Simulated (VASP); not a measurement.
# ScB15N16 (a cell with a defect) in VASP: electric field gradients with HSE06

Aim: the electric field gradients of ScB15N16 (a cell with a defect) with HSE06.

Everything below comes from runs of VASP 6.6.1. Logs are shortened: lines on timing, memory, paths and dates and some standing lists are left out, and cuts for length are marked.

**1. The cell of the first run**

The cell holds a defect, 32 atoms: a = 6.277 Å, b = 6.277 Å, c = 6.277 Å, α = 109.47°, β = 109.47°, γ = 109.47°.

**2. Electric field gradients, HSE06, collinear spin**

Input file POSCAR:

```
ScB15N16
1.0
   -3.6241103844      3.6241103844     -3.6241103844
    3.6241103844      3.6241103844      3.6241103844
    3.6241103844     -3.6241103844     -3.6241103844
B Sc N
15 1 16
Direct
   -0.0094681523     -0.0107317036     -0.0077344970
    0.0016339377      0.2477165090      0.7587109220
   -0.0054433011      0.5084003458      0.5010452233
   -0.0087165112      0.7425755514      0.2433587322
    0.2489749336      0.0002673284      0.7587094852
    0.2462850707      0.5070023917      0.2460206687
    0.2513285238      0.7500191903      0.0011142902
    0.5096822635     -0.0070157140      0.5010464186
    0.5084018621      0.2450219650      0.2457836869
    0.4993365136      0.4980650768      0.0097779181
    0.5013084406      0.7620219841      0.7560514569
    0.7438770032     -0.0100087859      0.2433240172
    0.7512630237      0.2499166440      0.0009630218
    0.7636414582      0.5002575923      0.7562940976
    0.7475078449      0.7461063211      0.5010328103
    0.2736486776      0.2715605024      0.5009267960
   -0.0390872931     -0.0403538233      0.2114373364
   -0.0033942612      0.2483124991      0.0041366696
    0.0099403425      0.5027003219      0.7545836090
   -0.0049254798      0.7560510077      0.5010475341
    0.2496743413     -0.0046717181      0.0041950562
    0.2505630576      0.2492889835      0.7906060452
    0.2435284543      0.5602793059      0.5010494385
    0.2504956733      0.7549942621      0.2475491392
    0.5039761002      0.0084528931      0.7545091639
    0.5627387085      0.2422564416      0.5010360932
    0.5009885919      0.4996166380      0.2594409365
    0.4934889272      0.7451953254     -0.0020799594
    0.7574715564     -0.0062896191      0.5010469162
    0.7564155217      0.2491586631      0.2475051798
    0.7465317584      0.4921647974     -0.0021183798
    0.7425690393      0.7411929060      0.7426125496
```

Input file INCAR.step1:

```
  PREC = Accurate
  ENCUT = 520
  ISMEAR = -1
  SIGMA = 0.01
  LREAL = F
  LASPH = T
  NELM = 200
  ALGO = Normal
  ISIF = 2
  LWAVE = T
  LCHARG = F
  ISPIN = 2
  MAGMOM = 0 0 0 0 0 0 0 0 0 0 0 0 0 0 0.01 0.05 0.01 0 0.04 0.05 0 0.01 0.19 0.04 0.04 0.21 0.01 0 0.06 0.04 0 0.01
  LORBIT = 11
  NUPDOWN = 1.0
  LMAXMIX = 4
  GGA = PE
  EDIFF = 1E-5
  NELECT = 135.0
  NBANDS = 94
  GGA_COMPAT = F
```

Input file INCAR.step2:

```
  PREC = Accurate
  ENCUT = 520
  EDIFF = 1E-8
  ISMEAR = -1
  SIGMA = 0.01
  LREAL = F
  LASPH = T
  NELM = 200
  ALGO = Normal
  ISIF = 2
  LWAVE = F
  LCHARG = F
  ISPIN = 2
  MAGMOM = 0 0 0 0 0 0 0 0 0 0 0 0 0 0 0.01 0.05 0.01 0 0.04 0.05 0 0.01 0.19 0.04 0.04 0.21 0.01 0 0.06 0.04 0 0.01
  LORBIT = 11
  NUPDOWN = 1.0
  LMAXMIX = 4
  GGA = PE
  LHFCALC = T
  HFSCREEN = 0.2079
  PRECFOCK = Fast
  LEFG = T
  ISTART = 1
  NELECT = 135.0
  NBANDS = 94
  GGA_COMPAT = F
```

Input file KPOINTS:

```
Automatic mesh
0
Gamma
  1 1 1
  0.25 0.25 0.25
```

Potentials or basis: VASP PAW PBE potentials, release 64 (B, Sc_sv, N).

The run is started by

```sh
> cat potpaw_PBE.64/B/POTCAR potpaw_PBE.64/Sc_sv/POTCAR potpaw_PBE.64/N/POTCAR > POTCAR
> cp INCAR.step1 INCAR
> mpirun -np 1 vasp_std > vasp.out
> cp INCAR.step2 INCAR
> mpirun -np 1 vasp_std > vasp.out
```

OUTCAR:

```text
PREC = Accurate
   ENCUT = 520
   EDIFF = 1E-8
   ISMEAR = -1
   LREAL = F
   LASPH = T
   NELM = 200
   ISIF = 2
   ISPIN = 2
   LORBIT = 11
   NUPDOWN = 1.0
   GGA = PE
   LHFCALC = T
   HFSCREEN = 0.2079
   PRECFOCK = Fast
   ISTART = 1
   NELECT = 135.0

 ion  position               nearest neighbor table
   1  0.991  0.989  0.992-  17 1.51  32 1.56  18 1.59  21 1.59  16 2.62
   2  0.002  0.248  0.759-  22 1.50  18 1.55  29 1.58  19 1.59  16 2.72
   3  0.995  0.508  0.501-  23 1.49  20 1.55  30 1.58  19 1.58  16 2.65
   4  0.991  0.743  0.243-  17 1.50  31 1.55  20 1.58  24 1.59  16 2.71
   5  0.249  0.000  0.759-  22 1.50  21 1.55  20 1.58  25 1.59  16 2.71
   6  0.246  0.507  0.246-  23 1.53  24 1.54  18 1.57  27 1.59  16 2.52
   7  0.251  0.750  0.001-  21 1.54  28 1.54  24 1.54  19 1.54
   8  0.510  0.993  0.501-  26 1.49  29 1.55  25 1.57  24 1.57  16 2.64
   9  0.508  0.245  0.246-  26 1.53  30 1.54  21 1.57  27 1.59  16 2.51
  10  0.499  0.498  0.010-  22 1.51  27 1.56  28 1.59  31 1.59  16 2.62
  11  0.501  0.762  0.756-  23 1.53  25 1.54  28 1.57  32 1.59  16 2.52
  12  0.744  0.990  0.243-  17 1.50  28 1.55  29 1.58  30 1.59  16 2.72
  13  0.751  0.250  0.001-  18 1.54  31 1.54  25 1.54  30 1.54
  14  0.764  0.500  0.756-  26 1.53  19 1.54  31 1.57  32 1.59  16 2.52
  15  0.748  0.746  0.501-  20 1.53  29 1.53  32 1.54  27 1.54
  16  0.274  0.272  0.501-  23 1.88  26 1.88  17 1.92  22 1.92   9 2.51  14 2.52   6 2.52  11 2.52
                             1 2.62  10 2.62   8 2.64   3 2.65   4 2.71   5 2.71  12 2.72   2 2.72
  17  0.961  0.960  0.211-  12 1.50   4 1.50   1 1.51  16 1.92
  18  0.997  0.248  0.004-  13 1.54   2 1.55   6 1.57   1 1.59
  19  0.010  0.503  0.755-   7 1.54  14 1.54   3 1.58   2 1.59
  20  0.995  0.756  0.501-  15 1.53   3 1.55   5 1.58   4 1.58
  21  0.250  0.995  0.004-   7 1.54   5 1.55   9 1.57   1 1.59
  22  0.251  0.249  0.791-   2 1.50   5 1.50  10 1.51  16 1.92
[... 8 lines left out ...]
  31  0.747  0.492  0.998-  13 1.54   4 1.55  14 1.57  10 1.59
  32  0.743  0.741  0.743-  15 1.54   1 1.56  14 1.59  11 1.59

  LATTYP: Found a body centered cubic cell.
 ALAT       =     7.2482207688

  Lattice vectors:

 A1 = (  -3.6241103844,   3.6241103844,  -3.6241103844)
 A2 = (   3.6241103844,   3.6241103844,   3.6241103844)
 A3 = (   3.6241103844,  -3.6241103844,  -3.6241103844)

Analysis of symmetry for initial positions (statically):
=====================================================================
 Subroutine PRICEL returns:
 Original cell was already a primitive cell.

 Routine SETGRP: Setting up the symmetry group for a
 body centered cubic supercell.

 Subroutine GETGRP returns: Found  1 space group operations
 (whereof  1 operations were pure point group operations)
 out of a pool of 48 trial point group operations.

The static configuration has the point symmetry C_1 .

Analysis of symmetry for dynamics (positions and initial velocities):
=====================================================================
 Subroutine PRICEL returns:
 Original cell was already a primitive cell.

 Routine SETGRP: Setting up the symmetry group for a
 body centered cubic supercell.

 Subroutine GETGRP returns: Found  1 space group operations
 (whereof  1 operations were pure point group operations)
 out of a pool of 48 trial point group operations.

The dynamic configuration has the point symmetry C_1 .

Analysis of structural, dynamic, and magnetic symmetry:
=====================================================================
 Subroutine PRICEL returns:
 Original cell was already a primitive cell.

 Routine SETGRP: Setting up the symmetry group for a
 body centered cubic supercell.

 Subroutine GETGRP returns: Found  1 space group operations
 (whereof  1 operations were pure point group operations)
 out of a pool of 48 trial point group operations.

The overall configuration has the point symmetry C_1 .

 Subroutine INISYM returns: Found  1 space group operations
 (whereof  1 operations are pure point group operations),
 and found     1 'primitive' translations

[... 180 lines left out ...]
  ext. energy  EPLUGINS =         0.00000000
  ---------------------------------------------------
  free energy    TOTEN  =      -326.36954512 eV

  energy without entropy =     -326.36954512  energy(sigma->0) =     -326.36954512

 E-fermi :   6.7526     XC(G=0): -10.5543

 val. band max:        6.5051266404   @ k =   0.2500   0.2500   0.2500
 cond. band min:       7.7146578533   @ k =   0.2500   0.2500   0.2500
 fundamental gap:      1.2095312129
 Fermi energy:         6.5190204666

 spin component 1

 k-point     1 :       0.2500    0.2500    0.2500
  band No.  band energies     occupation
      1     -43.8397      1.00000
      2     -21.7163      1.00000
      3     -21.5162      1.00000
      4     -21.3107      1.00000
      5     -13.8848      1.00000
      6     -13.8300      1.00000
[... 71 lines left out ...]
     78      15.8328      0.00000
     79      16.0488      0.00000
 Fermi energy:         6.7525804740

 spin component 2

 k-point     1 :       0.2500    0.2500    0.2500
  band No.  band energies     occupation
      1     -43.7438      1.00000
      2     -21.5055      1.00000
      3     -21.3528      1.00000
      4     -21.3108      1.00000
      5     -13.7590      1.00000
      6     -13.7213      1.00000
[... 71 lines left out ...]
     78      15.8746      0.00000
     79      16.0564      0.00000
 [bands above 79 left out]

------------------------ aborting loop because EDIFF is reached ----------------------------------------

  FORCE on cell =-STRESS in cart. coord.  units (eV):
  Direction    XX          YY          ZZ          XY          YZ          ZX
  --------------------------------------------------------------------------------------
  -------------------------------------------------------------------------------------
  Total       10.3275235      8.1068207     10.3286909     -0.1191681     -0.0852958      5.1150062
  in kB       86.9045537     68.2176737     86.9143766     -1.0027817     -0.7177517     43.0420063
  external PRESSURE =      80.6788680 kB  Pullay stress =       0.0000000 kB

 VOLUME and BASIS-vectors are now :
 -----------------------------------------------------------------------------
  energy-cutoff  :      520.00
  volume of cell :      190.40
      direct lattice vectors                 reciprocal lattice vectors
    -3.624110384  3.624110384 -3.624110384     0.000000000  0.137964893 -0.137964893
     3.624110384  3.624110384  3.624110384     0.137964893  0.137964893  0.000000000
     3.624110384 -3.624110384 -3.624110384     0.137964893  0.000000000 -0.137964893

 POSITION                                       TOTAL-FORCE (eV/Angst)
 -----------------------------------------------------------------------------------
      3.59150      3.57893     -3.60066        -0.050592     -0.051498      0.054682
      3.64148     -1.84598     -1.85782         0.023952     -0.026317     -0.081046
      0.05396      3.63104     -3.57773         0.074040      0.056498      0.072924
     -0.01939      5.40174     -1.78330        -0.016998     -0.025853      0.054421
      1.84830     -1.84637     -3.65099         0.056713     -0.025470     -0.015943
      1.83647      1.83839      0.05326         0.028760      0.127277      0.144565
[... 24 lines left out ...]
      2.69458      0.87274     -4.53829        -0.010522      0.000868     -0.001908
      2.68632      2.68601     -2.69630        -0.026807     -0.036447      0.017188
 -----------------------------------------------------------------------------------
    total drift:                               -0.000035      0.000457      0.000732

  FREE ENERGIE OF THE ION-ELECTRON SYSTEM (eV)
  ---------------------------------------------------
  free  energy   TOTEN  =      -326.3695451191 eV

  energy  without entropy=     -326.3695451191  energy(sigma->0) =     -326.36954512

 Electric field gradients (V/A^2)
---------------------------------------------------------------------
 ion       V_xx      V_yy      V_zz      V_xy      V_xz      V_yz
---------------------------------------------------------------------
   1       1.345    -2.713     1.368     1.395     2.299    -1.467
   2       1.086     1.043    -2.129     3.122    -0.571     1.490
   3       1.505    -3.013     1.508    -0.107    -0.298    -0.111
   4       1.074     1.073    -2.146    -3.071    -0.525    -1.529
   5      -2.146     1.068     1.078    -1.533    -0.528    -3.063
   6      -2.662     0.848     1.814    -2.717    -0.935     0.009
[... 24 lines left out ...]
  31      -0.753    -1.166     1.919   -11.504    -2.709    -0.104
  32      -1.696     3.363    -1.667     3.262    13.807    -2.987
---------------------------------------------------------------------

 Electric field gradients after diagonalization (V/A^2)
 (convention: |V_zz| > |V_xx| > |V_yy|)
----------------------------------------------------------------------
 ion       V_xx      V_yy      V_zz     asymmetry (V_yy - V_xx)/ V_zz
----------------------------------------------------------------------
   1       3.656     0.381    -4.037       0.811
   2      -3.581    -0.674     4.255       0.683
   3       1.805     1.214    -3.019       0.196
   4      -3.561    -0.666     4.227       0.685
   5      -3.563    -0.657     4.220       0.689
   6       2.621     1.632    -4.252       0.233
[... 24 lines left out ...]
  31      10.937     1.796   -12.733       0.718
  32      12.130     4.343   -16.473       0.473
----------------------------------------------------------------------

           NMR quadrupolar parameters

 Cq : quadrupolar parameter    Cq=e*Q*V_zz/h
 eta: asymmetry parameters     (V_yy - V_xx)/ V_zz
 Q  : nuclear electric quadrupole moment in mb (millibarn)
----------------------------------------------------------------------
 ion       Cq(MHz)       eta       Q (mb)
----------------------------------------------------------------------
   1      -0.010       0.811       1.000
   2       0.010       0.683       1.000
   3      -0.007       0.196       1.000
   4       0.010       0.685       1.000
   5       0.010       0.689       1.000
   6      -0.010       0.233       1.000
[... 24 lines left out ...]
  31      -0.031       0.718       1.000
  32      -0.040       0.473       1.000
----------------------------------------------------------------------

 total charge

# of ion       s       p       d       tot
------------------------------------------
    1        0.672   1.352   0.000   2.025
    2        0.675   1.362   0.000   2.038
    3        0.683   1.389   0.000   2.072
    4        0.675   1.362   0.000   2.037
    5        0.675   1.362   0.000   2.037
    6        0.677   1.365   0.000   2.042
[... 24 lines left out ...]
   31        1.216   2.771   0.000   3.987
   32        1.215   2.760   0.000   3.975
--------------------------------------------------
tot         32.200  71.436   1.692 105.328

 magnetization (x)

# of ion       s       p       d       tot
------------------------------------------
    1       -0.000  -0.000   0.000  -0.001
    2       -0.000  -0.002   0.000  -0.002
    3       -0.002  -0.004   0.000  -0.005
    4       -0.000  -0.002   0.000  -0.002
    5       -0.000  -0.002   0.000  -0.002
    6       -0.002  -0.004   0.000  -0.007
[... 24 lines left out ...]
   31        0.001   0.004   0.000   0.005
   32        0.000   0.006   0.000   0.006
--------------------------------------------------
tot          0.020   0.779   0.104   0.903
```

It took 13 min on 1 thread of Intel Xeon Platinum 8259CL at 2.50GHz (Skylake/Cascade Lake), shared host; peak memory 0.54 GiB.

What came out:

```yaml
Free_energy: -326.3695 eV
Largest_force: 0.208 eV/Å
Net_moment: 1.00 μB per cell
Site_moments: B -0.00, -0.01, +0.01 (each value once); Sc +0.14; N +0.01, +0.04, +0.06, +0.22, +0.24 (each value once) μB
Largest_electric_field_gradient_by_atom: B -4.0, +4.3, -3.0, +4.2, -4.3, -2.4, -4.4, -3.7 (each value once); Sc -13.4; N -52.2, -12.4, -11.2, -6.2, -12.7, -52.1, -11.4, -11.3, -6.8, -16.5, +7.4 (each value once) V/Å²
Valence_electrons_inside_the_program's_atomic_spheres: B 2.02, 2.04, 2.07, 2.11 (each value once); Sc 10.46; N 4.08, 3.99, 3.98, 4.04 (each value once)
```

Forces on the atoms (eV/Å):
```
B   -0.051 -0.051  0.055
B    0.024 -0.026 -0.081
B    0.074  0.056  0.073
B   -0.017 -0.026  0.054
B    0.057 -0.025 -0.016
B    0.029  0.127  0.145
B    0.010 -0.010 -0.007
B   -0.084 -0.024 -0.082
B   -0.151  0.139  0.034
B    0.055 -0.057 -0.051
B    0.142  0.123  0.028
B   -0.079 -0.021  0.017
B   -0.005 -0.007  0.014
B    0.033  0.140 -0.150
B   -0.006  0.042 -0.006
Sc   0.039  0.032  0.031
N    0.011 -0.001 -0.001
N    0.001  0.002  0.007
N    0.014 -0.069  0.070
N   -0.050 -0.057 -0.048
N   -0.001  0.004 -0.010
N   -0.008 -0.001  0.014
N    0.004 -0.072  0.006
N   -0.043 -0.036 -0.049
N   -0.043 -0.033 -0.044
N   -0.091  0.004 -0.093
N    0.018 -0.036 -0.028
N    0.011  0.004  0.003
N    0.077 -0.013  0.081
N    0.069 -0.071  0.017
N   -0.011  0.001 -0.002
N   -0.027 -0.036  0.017
```

Electric field gradients, principal values (V/Å²):
| atom | least | middle | greatest (by size) |
| --- | --- | --- | --- |
| 1 B | 0.381 | 3.656 | -4.037 |
| 2 B | -0.674 | -3.581 | 4.255 |
| 3 B | 1.214 | 1.805 | -3.019 |
| 4 B | -0.666 | -3.561 | 4.227 |
| 5 B | -0.657 | -3.563 | 4.220 |
| 6 B | 1.632 | 2.621 | -4.252 |
| 7 B | 0.588 | 1.822 | -2.410 |
| 8 B | 1.419 | 1.623 | -3.042 |
| 9 B | 1.310 | 3.083 | -4.394 |
| 10 B | 0.408 | 3.635 | -4.043 |
| 11 B | 1.634 | 2.619 | -4.253 |
| 12 B | -0.704 | -3.561 | 4.265 |
| 13 B | 0.588 | 1.820 | -2.408 |
| 14 B | 1.314 | 3.082 | -4.396 |
| 15 B | 0.501 | 3.181 | -3.682 |
| 16 Sc | 3.607 | 9.765 | -13.372 |
| 17 N | 25.094 | 27.070 | -52.165 |
| 18 N | 1.760 | 10.649 | -12.409 |
| 19 N | 3.957 | 7.239 | -11.196 |
| 20 N | 0.206 | 5.962 | -6.168 |
| 21 N | 1.804 | 10.940 | -12.745 |
| 22 N | 25.046 | 27.066 | -52.112 |
| 23 N | 2.912 | 8.446 | -11.358 |
| 24 N | 4.914 | 6.433 | -11.347 |
| 25 N | 4.918 | 6.424 | -11.342 |
| 26 N | 1.585 | 5.208 | -6.793 |
| 27 N | 4.365 | 12.129 | -16.494 |
| 28 N | 1.764 | 10.648 | -12.412 |
| 29 N | -0.598 | -6.787 | 7.385 |
| 30 N | 3.966 | 7.235 | -11.200 |
| 31 N | 1.796 | 10.937 | -12.733 |
| 32 N | 4.343 | 12.130 | -16.473 |

Caveat: the k points lie up to 1.23 Å⁻¹ apart; the cell carries a net charge on a neutralising background, which shifts energy and pressure; the cell is charged against a uniform background, so pressure and absolute levels hang on convention; without QUAD_EFG the Cq values of the log hold for a quadrupole moment of 1 mb, not for the nuclei; the PAW data sets were made with another functional, which shifts forces and pressure a little; the total moment is fixed, so each spin has its own Fermi level.
